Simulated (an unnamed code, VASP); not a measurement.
# Cross-check of TiO2 (amorphous TiO2) between VASP and the unnamed code

Wanted: the spread between two codes on one cell, functional and k mesh. Of the first pair: The structure shown is the start of the unnamed-code relaxation below; VASP solves that cell, so the two are compared at the walk's first step.

Method: plane waves, with VASP 6.6.1 beside it; PBE, in the unnamed code.

## 1. Set-up

The cell holds 84 atoms: 28 Ti and 56 O. Cell: a = 10.506 Å, b = 11.259 Å, c = 10.270 Å, α = 87.1°, β = 93.7°, γ = 91.0°. As first built, before any earlier steps moved the atoms or strained the cell (in the runner's words): 84 atoms (28 Ti, 56 O) placed at random at 3.55 g/cm^3, melted at 5000 K for 10 ps at fixed volume with the Morse and Coulomb pair potential with partial charges (Pedone, Malavasi, Menziani, Cormack and Segre, J. Phys. Chem. B 110, 11780 (2006)). Quenched from 5000 K to 300 K at 10 K/ps and fixed volume, held 10 ps at zero pressure.

## 2. The unnamed code: relaxation, PBE

The unnamed code runs on its PAW soft_1 files.

The two programs are compared at the cell with which this relaxation starts, whose forces are those of its first step.

Contents of input.yaml:

```yaml
crystal:
  lattice:
    - [10.50052, -0.08673, -0.3365]
    - [-0.08673, 11.25529, 0.26651]
    - [-0.3365, 0.26651, 10.26126]
  atoms:
    - { symbol: Ti, position: [0.19099, 0.13143, 0.17146] }
    - { symbol: Ti, position: [0.95299, 0.19062, 0.41373] }
    - { symbol: Ti, position: [0.90529, 0.98238, 0.68266] }
    - { symbol: Ti, position: [0.53036, 0.5649, 0.04851] }
    - { symbol: Ti, position: [0.66549, 0.30314, 0.46614] }
    - { symbol: Ti, position: [0.83833, 0.77084, 0.9688] }
    - { symbol: Ti, position: [0.37121, 0.37062, 0.23861] }
    - { symbol: Ti, position: [0.90101, 0.3404, 0.75183] }
    - { symbol: Ti, position: [0.17231, 0.1511, 0.72145] }
    - { symbol: Ti, position: [0.39908, 0.30183, 0.92893] }
    - { symbol: Ti, position: [0.1578, 0.76081, 0.56132] }
    - { symbol: Ti, position: [0.436, 0.90269, 0.71271] }
    - { symbol: Ti, position: [0.01864, 0.51, 0.11381] }
    - { symbol: Ti, position: [0.23331, 0.65561, 0.91923] }
    - { symbol: Ti, position: [0.63399, 0.17055, 0.74606] }
    - { symbol: Ti, position: [0.12371, 0.46513, 0.43766] }
    - { symbol: Ti, position: [0.99475, 0.74272, 0.26156] }
    - { symbol: Ti, position: [0.06338, 0.94861, 0.96856] }
    - { symbol: Ti, position: [0.91783, 0.6367, 0.6555] }
    - { symbol: Ti, position: [0.89887, 0.2091, 0.06891] }
    - { symbol: Ti, position: [0.40501, 0.13167, 0.46539] }
    - { symbol: Ti, position: [0.66409, 0.97093, 0.13286] }
    - { symbol: Ti, position: [0.35483, 0.87264, 0.05957] }
    - { symbol: Ti, position: [0.63499, 0.64212, 0.71851] }
    - { symbol: Ti, position: [0.39218, 0.67624, 0.34863] }
    - { symbol: Ti, position: [0.33732, 0.52135, 0.6656] }
    - { symbol: Ti, position: [0.69642, 0.61635, 0.35548] }
    - { symbol: Ti, position: [0.63069, 0.88358, 0.47244] }
    - { symbol: O, position: [0.05503, 0.27064, 0.72749] }
    - { symbol: O, position: [0.6908, 0.45309, 0.38999] }
    - { symbol: O, position: [0.27846, 0.87293, 0.61208] }
    - { symbol: O, position: [0.68228, 0.93646, 0.3109] }
    - { symbol: O, position: [0.28392, 0.14191, 0.58034] }
    - { symbol: O, position: [0.80087, 0.09432, 0.73582] }
    - { symbol: O, position: [0.84218, 0.27699, 0.90667] }
    - { symbol: O, position: [0.24035, 0.64759, 0.7363] }
    - { symbol: O, position: [0.34022, 0.79136, 0.22598] }
    - { symbol: O, position: [0.48975, 0.97694, 0.09832] }
    - { symbol: O, position: [0.29392, 0.09712, 0.3168] }
    - { symbol: O, position: [0.75861, 0.11055, 0.1028] }
    - { symbol: O, position: [0.21226, 0.39098, 0.29844] }
    - { symbol: O, position: [0.09618, 0.01005, 0.78954] }
    - { symbol: O, position: [0.02908, 0.15672, 0.26016] }
    - { symbol: O, position: [0.29106, 0.18443, 0.85171] }
    - { symbol: O, position: [0.93835, 0.49897, 0.76797] }
    - { symbol: O, position: [0.28557, 0.64431, 0.48482] }
    - { symbol: O, position: [0.01065, 0.78765, 0.65699] }
    - { symbol: O, position: [0.3901, 0.8667, 0.87579] }
    - { symbol: O, position: [0.22703, 0.98971, 0.07874] }
    - { symbol: O, position: [0.38961, 0.66942, 0.01732] }
    - { symbol: O, position: [0.03217, 0.11203, 0.01992] }
    - { symbol: O, position: [0.16501, 0.79584, 0.96319] }
    - { symbol: O, position: [0.77796, 0.90782, 0.57368] }
    - { symbol: O, position: [0.47466, 0.40496, 0.07774] }
    - { symbol: O, position: [0.84352, 0.70724, 0.33736] }
    - { symbol: O, position: [0.9401, 0.36325, 0.13328] }
    - { symbol: O, position: [0.49336, 0.98209, 0.49873] }
    - { symbol: O, position: [0.09304, 0.81383, 0.38925] }
    - { symbol: O, position: [0.99309, 0.08194, 0.55189] }
    - { symbol: O, position: [0.55046, 0.20783, 0.57878] }
    - { symbol: O, position: [0.90796, 0.90308, 0.86988] }
    - { symbol: O, position: [0.54095, 0.03445, 0.76243] }
    - { symbol: O, position: [0.24692, 0.41321, 0.56579] }
    - { symbol: O, position: [0.55313, 0.25786, 0.87047] }
    - { symbol: O, position: [0.56444, 0.7258, 0.40682] }
    - { symbol: O, position: [0.04028, 0.58954, 0.53742] }
    - { symbol: O, position: [0.60168, 0.58125, 0.89132] }
    - { symbol: O, position: [0.41817, 0.53657, 0.27281] }
    - { symbol: O, position: [0.97238, 0.85472, 0.1113] }
    - { symbol: O, position: [0.75556, 0.32197, 0.63383] }
    - { symbol: O, position: [0.29216, 0.25758, 0.10279] }
    - { symbol: O, position: [0.50841, 0.54068, 0.63742] }
    - { symbol: O, position: [0.55713, 0.78823, 0.67191] }
    - { symbol: O, position: [0.34901, 0.43574, 0.82965] }
    - { symbol: O, position: [0.70129, 0.84119, 0.03426] }
    - { symbol: O, position: [0.07494, 0.58631, 0.27188] }
    - { symbol: O, position: [0.14676, 0.52849, 0.998] }
    - { symbol: O, position: [0.77413, 0.20351, 0.39084] }
    - { symbol: O, position: [0.90694, 0.63195, 0.06839] }
    - { symbol: O, position: [0.64609, 0.61587, 0.17765] }
    - { symbol: O, position: [0.75201, 0.6224, 0.57501] }
    - { symbol: O, position: [0.47574, 0.2773, 0.35776] }
    - { symbol: O, position: [0.80427, 0.69798, 0.80684] }
    - { symbol: O, position: [0.00229, 0.34594, 0.45192] }
kpoints:
  mp_grid: { grid: [1, 1, 1] }
hamiltonian:
  xc: pbe
  pseudopotentials: { kind: paw, paw: { folder: soft_1 } }
scf:
  occupations: { method: fixed }
output:
  forces: true
  eigenvalues: true
  stress: true
relax:
  f_tol: 0.05
  max_steps: 70
```

On the command line:

```bash
> dft run input.yaml --threads 4 --pin off --max-ram 8192MiB --backend cpu --events-out ev --progress --plain --runs-dir out
```

Numbers of over 12 decimals in the logs are rounded to 6 here.

Output:

```text
Warning: output.stress: scf.convergence.dr2_threshold = 1e-7 eV (the SCF's general default) is looser than the 8.4e-9 eV advised for a printed stress (1e-10 eV for each atom of the cell: 84). What an SCF threshold leaves in a stress goes as its square root, and in the free energy as the threshold itself, and one threshold admits the most on a small cell: [figures from the program's tests cut] Every solve of this run  [...]
Engine: dft, aarch64-unknown-linux-gnu
Pseudopotentials: kind: paw
Pseudopotential: Ti, paw, valence charge 12, recommended cutoff 420 eV (normal), soft_1/Ti.paw
Pseudopotential: O, paw, valence charge 6, recommended cutoff 420 eV (normal), soft_1/O.paw
Functional definition: PBE
  parameter kappa = 0.804
  parameter beta = 0.066725
  exchange = pbe_x(kappa = kappa, mu = beta*pi^2/3)
  correlation = pbe_c(beta = beta)
Crystal: 84 atoms, lattice volume = 1210.659 Å³
Basis set: ecut = 420 eV, 23665 PW (Γ), exchange–correlation on 144×160×144 points (8 copies of the dense FFT grid, shifted against one another)
Bands: 420, of which v1, the nominal top of the filled ones, is band 336 counted from 1 (335 counted from 0)
Symmetry: 1 space group operations
Space group: P1 (ITA 1), of the structure as read, at distance tolerance 1.1e-4 Å
k-points: 1
Non-local potential: Ti, projectors of the file, l = 0: 3, l = 1: 2, l = 2: 3, l = 3: 1
Non-local potential: O, projectors of the file, l = 0: 2, l = 1: 2, l = 2: 1
PAW form: soft (Blöchl's): semilocal exchange-correlation on the pseudo side does not see the compensation charge
PAW one-centre angular grid: Ti, 590 points (default); XC on 64 Gauss nodes
PAW one-centre angular grid: O, 110 points (default); XC on 64 Gauss nodes
Initial density: superposition of atomic densities (chi_scale 0.1, normalization cell, long waves kept (reshape's long-wave potential 0.18 eV rms))
Initial wavefunctions: pseudopotential atomic-orbital guess
Functional: x = pbe(κ = 0.804, μ = 0.219515), c = pbe(β = 0.066725)
SCF iter   1: F=—  HF=-101882.233417 eV  |F-HF|=—  |Δ(HF+E_count)|=         —  Δρ=5.09e-2  dr2=4.03e1  ethr=3.10e-3  ⟨swp⟩=3.0  Hψ=1220  notcnv=0  defer=71
preconditioner: auto → Resta (q_TF=auto, 2.473 Å⁻¹)  ε∞=7.0  [insulator: Δε(μ)=2.365 eV  Ē_g=9.232 eV  n_scr=302 (ndim 8)  ℏωp=22.6 eV  f_vac=0.053  ε∞_Penn≈7.0]
SCF iter   2: F=—  HF=-101876.411158 eV  |F-HF|=—  |Δ(HF+E_count)|=    5.82e0  Δρ=2.96e-2  dr2=1.33e1  ethr=3.10e-3  ⟨swp⟩=2.0  Hψ=660  notcnv=0  defer=75
SCF iter   3: F=—  HF=-101875.853728 eV  |F-HF|=—  |Δ(HF+E_count)|=   5.57e-1  Δρ=2.52e-2  dr2=9.23e0  ethr=1.98e-3  ⟨swp⟩=3.0  Hψ=1024  notcnv=0  defer=70
SCF iter   4: F=—  HF=-101874.581107 eV  |F-HF|=—  |Δ(HF+E_count)|=    1.27e0  Δρ=7.92e-3  dr2=8.68e-1  ethr=1.37e-3  ⟨swp⟩=3.0  Hψ=1086  notcnv=0  defer=69
SCF iter   5: F=—  HF=-101874.721444 eV  |F-HF|=—  |Δ(HF+E_count)|=   1.40e-1  Δρ=4.55e-3  dr2=3.16e-1  ethr=1.29e-4  ⟨swp⟩=3.0  Hψ=539  notcnv=0  defer=82
SCF iter   6: F=—  HF=-101874.768806 eV  |F-HF|=—  |Δ(HF+E_count)|=   4.74e-2  Δρ=2.03e-3  dr2=6.95e-2  ethr=4.71e-5  ⟨swp⟩=3.0  Hψ=527  notcnv=0  defer=82
SCF iter   7: F=—  HF=-101874.818641 eV  |F-HF|=—  |Δ(HF+E_count)|=   4.98e-2  Δρ=1.38e-3  dr2=2.72e-2  ethr=1.03e-5  ⟨swp⟩=3.0  Hψ=522  notcnv=0  defer=82
SCF iter   8: F=—  HF=-101874.829019 eV  |F-HF|=—  |Δ(HF+E_count)|=   1.04e-2  Δρ=4.88e-4  dr2=4.01e-3  ethr=4.04e-6  ⟨swp⟩=2.0  Hψ=653  notcnv=0  defer=82
SCF iter   9: F=—  HF=-101874.831874 eV  |F-HF|=—  |Δ(HF+E_count)|=   2.85e-3  Δρ=2.97e-4  dr2=1.47e-3  ethr=5.96e-7  ⟨swp⟩=2.0  Hψ=549  notcnv=0  defer=82
SCF iter  10: F=—  HF=-101874.832771 eV  |F-HF|=—  |Δ(HF+E_count)|=   8.97e-4  Δρ=1.66e-4  dr2=4.39e-4  ethr=2.19e-7  ⟨swp⟩=2.0  Hψ=549  notcnv=0  defer=82
SCF iter  11: F=—  HF=-101874.833025 eV  |F-HF|=—  |Δ(HF+E_count)|=   2.54e-4  Δρ=1.09e-4  dr2=1.86e-4  ethr=6.54e-8  ⟨swp⟩=2.0  Hψ=562  notcnv=0  defer=82
SCF iter  12: F=-101874.833075 eV  HF=-101874.833064 eV  |F-HF|=1.13e-5  |Δ(HF+E_count)|=   3.87e-5  Δρ=3.68e-5  dr2=2.59e-5  ethr=9.30e-9  ⟨swp⟩=10.0  Hψ=2019  notcnv=0
[...]
--- Relaxed structure (20 steps of the walk, 16 accepted, 0 SCFs on fresh bases) ---
  F+E_penalty+E_count = -101876.07730599 eV   max|allowed force component| = 3.693e-2 eV/Å
  atoms:
    - { symbol: Ti, position: [0.185312, 0.136867, 0.185686] }
    - { symbol: Ti, position: [0.955346, 0.200247, 0.424979] }
    - { symbol: Ti, position: [0.882920, 0.969306, 0.667201] }
    - { symbol: Ti, position: [0.538878, 0.545590, 0.044748] }
    - { symbol: Ti, position: [0.682463, 0.305516, 0.479186] }
    - { symbol: Ti, position: [0.842772, 0.784024, 0.963782] }
    - { symbol: Ti, position: [0.369955, 0.373770, 0.248054] }
    - { symbol: Ti, position: [0.924988, 0.345477, 0.744172] }
    - { symbol: Ti, position: [0.194842, 0.152182, 0.739846] }
    - { symbol: Ti, position: [0.420497, 0.285058, 0.944640] }
    - { symbol: Ti, position: [0.135504, 0.762750, 0.534120] }
    - { symbol: Ti, position: [0.412298, 0.869161, 0.727942] }
    - { symbol: Ti, position: [0.00944851, 0.520058, 0.106415] }
    - { symbol: Ti, position: [0.242711, 0.667802, 0.931259] }
    - { symbol: Ti, position: [0.608294, 0.133558, 0.742103] }
    - { symbol: Ti, position: [0.127491, 0.476517, 0.440142] }
    - { symbol: Ti, position: [0.973018, 0.739968, 0.249954] }
    - { symbol: Ti, position: [0.071414, 0.952093, 0.966316] }
    - { symbol: Ti, position: [0.910906, 0.645556, 0.660506] }
    - { symbol: Ti, position: [0.902081, 0.217369, 0.054923] }
    - { symbol: Ti, position: [0.401857, 0.133515, 0.465487] }
    - { symbol: Ti, position: [0.669080, 0.983331, 0.113412] }
    - { symbol: Ti, position: [0.356656, 0.897511, 0.065197] }
    - { symbol: Ti, position: [0.634631, 0.638256, 0.723261] }
    - { symbol: Ti, position: [0.391846, 0.679279, 0.338402] }
    - { symbol: Ti, position: [0.346549, 0.510442, 0.693678] }
    - { symbol: Ti, position: [0.683208, 0.612404, 0.348976] }
    - { symbol: Ti, position: [0.625473, 0.890929, 0.438621] }
    - { symbol: O, position: [0.074443, 0.267380, 0.730907] }
    - { symbol: O, position: [0.679588, 0.454683, 0.400018] }
    - { symbol: O, position: [0.271638, 0.853816, 0.614073] }
    - { symbol: O, position: [0.689061, 0.937733, 0.285237] }
    - { symbol: O, position: [0.290620, 0.148247, 0.591396] }
    - { symbol: O, position: [0.766887, 0.067714, 0.737135] }
    - { symbol: O, position: [0.862430, 0.278006, 0.891569] }
    - { symbol: O, position: [0.261612, 0.636833, 0.759059] }
    - { symbol: O, position: [0.361280, 0.793823, 0.205647] }
    - { symbol: O, position: [0.496134, 0.996765, 0.084388] }
    - { symbol: O, position: [0.285048, 0.096573, 0.331550] }
    - { symbol: O, position: [0.762770, 0.119803, 0.089739] }
    - { symbol: O, position: [0.217754, 0.407986, 0.310585] }
    - { symbol: O, position: [0.126255, 0.013758, 0.808071] }
    - { symbol: O, position: [0.033769, 0.164733, 0.280981] }
    - { symbol: O, position: [0.303153, 0.178538, 0.877467] }
    - { symbol: O, position: [0.948962, 0.503585, 0.757344] }
    - { symbol: O, position: [0.269517, 0.662526, 0.450850] }
    - { symbol: O, position: [-0.0041563, 0.800675, 0.639615] }
    - { symbol: O, position: [0.382024, 0.837901, 0.898885] }
    - { symbol: O, position: [0.224812, 0.999197, 0.091955] }
    - { symbol: O, position: [0.391120, 0.624610, 0.018965] }
    - { symbol: O, position: [0.033072, 0.114985, 0.034250] }
    - { symbol: O, position: [0.164901, 0.806877, 0.976900] }
[...]
- { symbol: O, position: [0.137352, 0.550259, 0.998002] }
    - { symbol: O, position: [0.782938, 0.217528, 0.384447] }
    - { symbol: O, position: [0.897047, 0.640347, 0.066831] }
    - { symbol: O, position: [0.643513, 0.607902, 0.175425] }
    - { symbol: O, position: [0.751973, 0.621402, 0.584274] }
    - { symbol: O, position: [0.457427, 0.276387, 0.366338] }
    - { symbol: O, position: [0.811310, 0.703880, 0.805450] }
    - { symbol: O, position: [0.013829, 0.353251, 0.459424] }
```

The job ended after 6.5 min (4 threads of Arm Neoverse V1, shared host; peak memory 1.7 GiB).

## 3. VASP: single point, PBE, start cell, pair 1

The same cell, functional and mesh now go to VASP, with its own data sets.

Lines of VASP's logs that name or quote its potential files are left out.

Contents of INCAR:

```
SYSTEM = TiO2
PREC = Accurate
ENCUT = 520
EDIFF = 1E-06
NELM = 120
ISMEAR = 0
SIGMA = 0.01
LREAL = Auto
ALGO = Normal
GGA = PE
NBANDS = 400
LASPH = .TRUE.
LORBIT = 11
LWAVE = .FALSE.
LCHARG = .FALSE.
ISIF = 2
GGA_COMPAT = .FALSE.
EFERMI = MIDGAP
NCORE = 2
```

Contents of POSCAR:

```
TiO2
1.0
   10.5005200000     -0.0867300000     -0.3365000000
   -0.0867300000     11.2552900000      0.2665100000
   -0.3365000000      0.2665100000     10.2612600000
Ti O
28 56
Direct
    0.1909902166      0.1314286522      0.1714644359
    0.9529863496      0.1906205592      0.4137286865
    0.9052900046      0.9823808200      0.6826564939
    0.5303564379      0.5648960049      0.0485139746
    0.6654857020      0.3031363524      0.4661364267
    0.8383255747      0.7708388096      0.9687952849
    0.3712136086      0.3706171392      0.2386100933
    0.9010139569      0.3403975785      0.7518347491
    0.1723127716      0.1510996455      0.7214526950
    0.3990812839      0.3018264527      0.9289259880
    0.1577987009      0.7608057047      0.5613186816
    0.4359992257      0.9026927761      0.7127133595
    0.0186400171      0.5099988239      0.1138118106
    0.2333105922      0.6556073090      0.9192324442
    0.6339914344      0.1705468633      0.7460570800
    0.1237095102      0.4651313259      0.4376622462
    0.9947535844      0.7427234448      0.2615557306
    0.0633770694      0.9486087549      0.9685567527
    0.9178304232      0.6366966929      0.6555007769
    0.8988721364      0.2091010493      0.0689138520
    0.4050107786      0.1316710029      0.4653906526
    0.6640924321      0.9709290813      0.1328593948
    0.3548327410      0.8726385010      0.0595671809
    0.6349943422      0.6421231526      0.7185124785
    0.3921770671      0.6762421221      0.3486260260
    0.3373156907      0.5213519334      0.6655967421
    0.6964202826      0.6163467394      0.3554809892
    0.6306935039      0.8835836019      0.4724414447
    0.0550328514      0.2706362014      0.7274926569
    0.6907970865      0.4530915072      0.3899910734
    0.2784601074      0.8729339054      0.6120843065
    0.6822839737      0.9364589330      0.3108987480
    0.2839185443      0.1419117493      0.5803398111
    0.8008731032      0.0943161738      0.7358216823
    0.8421790242      0.2769902570      0.9066696067
    0.2403529746      0.6475900561      0.7363023206
    0.3402191659      0.7913594643      0.2259838011
    0.4897484341      0.9769427498      0.0983149570
    0.2939211813      0.0971243428      0.3167953905
    0.7586080295      0.1105522936      0.1027952035
    0.2122593102      0.3909782128      0.2984356360
    0.0961811659      0.0100504915      0.7895410901
    0.0290783159      0.1567161261      0.2601647788
    0.2910613380      0.1844337438      0.8517071688
    0.9383533819      0.4989663309      0.7679735623
    0.2855690154      0.6443065984      0.4848215348
    0.0106462052      0.7876499321      0.6569920131
    0.3901017490      0.8666971115      0.8757877484
    0.2270299336      0.9897129672      0.0787356689
    0.3896079185      0.6694163786      0.0173172598
    0.0321715439      0.1120257458      0.0199166324
    0.1650143195      0.7958402064      0.9631885309
    0.7779593094      0.9078204099      0.5736761460
    0.4746604275      0.4049606144      0.0777387163
    0.8435164027      0.7072361412      0.3373618606
    0.9401014472      0.3632526758      0.1332812604
    0.4933563665      0.9820868923      0.4987280743
    0.0930398656      0.8138333059      0.3892517294
    0.9930859755      0.0819387920      0.5518947891
    0.5504570729      0.2078302522      0.5787827191
    0.9079586654      0.9030789931      0.8698784076
    0.5409488226      0.0344480163      0.7624257195
    0.2469237493      0.4132124362      0.5657945121
    0.5531323134      0.2578595950      0.8704688179
    0.5644429413      0.7258037901      0.4068214899
    0.0402812209      0.5895418972      0.5374228720
    0.6016788370      0.5812500770      0.8913189969
    0.4181734477      0.5365708537      0.2728138520
    0.9723788097      0.8547155062      0.1113036060
    0.7555635337      0.3219736552      0.6338342397
    0.2921597307      0.2575805880      0.1027908802
    0.5084113416      0.5406806024      0.6374152520
    0.5571304605      0.7882293770      0.6719061196
    0.3490081860      0.4357382655      0.8296459352
    0.7012877570      0.8411858606      0.0342646894
    0.0749428517      0.5863056625      0.2718829800
    0.1467606581      0.5284938557      0.9979998620
    0.7741302043      0.2035110907      0.3908445038
    0.9069381132      0.6319457069      0.0683897323
    0.6460910821      0.6158696027      0.1776462385
    0.7520078107      0.6223983987      0.5750146893
    0.4757418806      0.2773019696      0.3577614635
    0.8042685410      0.6979760331      0.8068423148
    0.0022927134      0.3459402186      0.4519206190
```

Contents of KPOINTS:

```
Automatic mesh
0
Gamma
1 1 1
0 0 0
```

The projector-augmented-wave data sets are Ti_sv and O (PBE family, release 64).

On the command line:

```bash
> mpirun -np 8 vasp_gam
```

Output:

```text
[banner, memory and clock lines left out]
running    8 mpi-ranks, on    1 nodes
[...]
LDA part: xc-table for (Slater+PW92), standard interpolation
 POSCAR, INCAR and KPOINTS ok, starting setup
[...]
entering main loop
       N       E                     dE             d eps       ncg     rms          rms(c)
DAV:   1     0.131319757599E+05    0.13132E+05   -0.36906E+05   800   0.204E+03
DAV:   2     0.237063343496E+04   -0.10761E+05   -0.10352E+05   800   0.641E+02
DAV:   3    -0.605311406648E+03   -0.29759E+04   -0.28344E+04  1000   0.283E+02
DAV:   4    -0.958213124827E+03   -0.35290E+03   -0.35185E+03  1104   0.106E+02
[...]
DAV:  19    -0.743796339141E+03   -0.16051E-04   -0.50060E-05  1144   0.151E-02    0.123E-02
DAV:  20    -0.743796340691E+03   -0.15501E-05   -0.11361E-05  1040   0.895E-03    0.674E-03
DAV:  21    -0.743796340942E+03   -0.25019E-06   -0.62063E-06   896   0.546E-03
   1 F= -.74379634E+03 E0= -.74379634E+03  d E =0.000000E+00
```

Parts of OUTCAR (step 3):

```text
  FREE ENERGIE OF THE ION-ELECTRON SYSTEM (eV)
  ---------------------------------------------------
  free  energy   TOTEN  =      -743.7963409416 eV

  energy  without entropy=     -743.7963409416  energy(sigma->0) =     -743.79634094
```

The run ends at a pressure of -8.15 GPa, with forces up to 0.75 eV/Å.

## 4. Side by side

Known differences besides the potentials themselves: fixed occupations in the unnamed code, narrow Gaussian smearing in VASP; the cutoff is 420 eV in the unnamed code and 520 eV in VASP (PREC = Accurate, projectors in real space). Total energies have different zeros and are not compared.

Forces on 8 of the 84 atoms, those with the largest forces and the largest differences (eV/Å; atoms numbered as in POSCAR):

```tsv
atom	unnamed code x, y, z	VASP x, y, z
Ti3	-0.590, 0.487, -0.042	-0.499, 0.409, -0.038
Ti10	0.089, 0.137, -0.580	0.066, 0.119, -0.483
Ti15	-0.591, -0.474, -0.162	-0.511, -0.420, -0.139
O47	0.197, -0.598, -0.358	0.167, -0.533, -0.324
O58	-0.279, -0.643, -0.063	-0.250, -0.583, -0.050
O63	-0.128, 0.821, -0.083	-0.116, 0.736, -0.080
O72	-0.362, 0.370, 0.462	-0.317, 0.347, 0.429
O78	0.224, 0.480, 0.457	0.216, 0.432, 0.409
```

The forces differ by 31 meV/Å r.m.s., which is 13.5 % of the r.m.s. force of 0.231 eV/Å (both taken over all components).

[end of part 1 of 2]

[Lines on the potential files, build, host, timing and source positions are cut from VASP's logs without a mark.]

[Logs are printed without paths, hosts, clocks, repeated set-up lines and the standing remarks that a program may print on its own settings, such as how far it seeks lower states.]

[Hosts, paths, dates, database ids (printed as entryN), source tags and the programs' standing remarks are cut or masked in the printed files.]

[VASP runs that did not converge can be left out without a line of their own.]
